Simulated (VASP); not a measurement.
A run of VASP 6.6.1 is set up as follows.

The input INCAR:

```
PREC = Accurate
ENCUT = 520
EDIFF = 1E-6
ISMEAR = 0
SIGMA = 0.1
LREAL = F
LASPH = T
NELM = 100
ALGO = Normal
ISIF = 2
LWAVE = F
LCHARG = T
GGA = PE
LELF = T
LVHAR = T
NBANDS = 24
```

The input KPOINTS:

```
regular mesh
0
Gamma
  6 6 4
```

The input POSCAR:

```
ZrOF2
1.0
    3.9501065116     -0.0000000038      0.0000000000
   -1.9750532525      3.4208925886      0.0000000000
    0.0000000000      0.0000000000      3.9693443618
Zr O F
1 1 2
Direct
    0.0000000000      0.0000000000      0.0000000000
    0.0000000000      0.0000000000      0.5000000000
    0.3333333333      0.6666666667      0.0001786291
    0.6666666667      0.3333333333      0.9998213709
```

Potentials or basis: VASP PAW PBE potentials, release 64 (Zr_sv, O, F).

Launch:

```bash
$ cat potpaw_PBE.64/Zr_sv/POTCAR potpaw_PBE.64/O/POTCAR potpaw_PBE.64/F/POTCAR > POTCAR
$ mpirun -np 1 vasp_std > vasp.out
```

**Question.** Predict the pressure.

**Answer.** 0.1 GPa.

**Question.** Estimate the band gap on the k mesh.

**Answer.** 3.56 eV (least direct gap 3.59 eV).

A k mesh can miss the band edges.

Run time: a run of the PBE single point behind this (4 atoms in its input) took 25 s of wall time on one MPI rank of Intel Xeon Platinum 8488C (Sapphire Rapids). The host was shared with other jobs, which can slow a run.
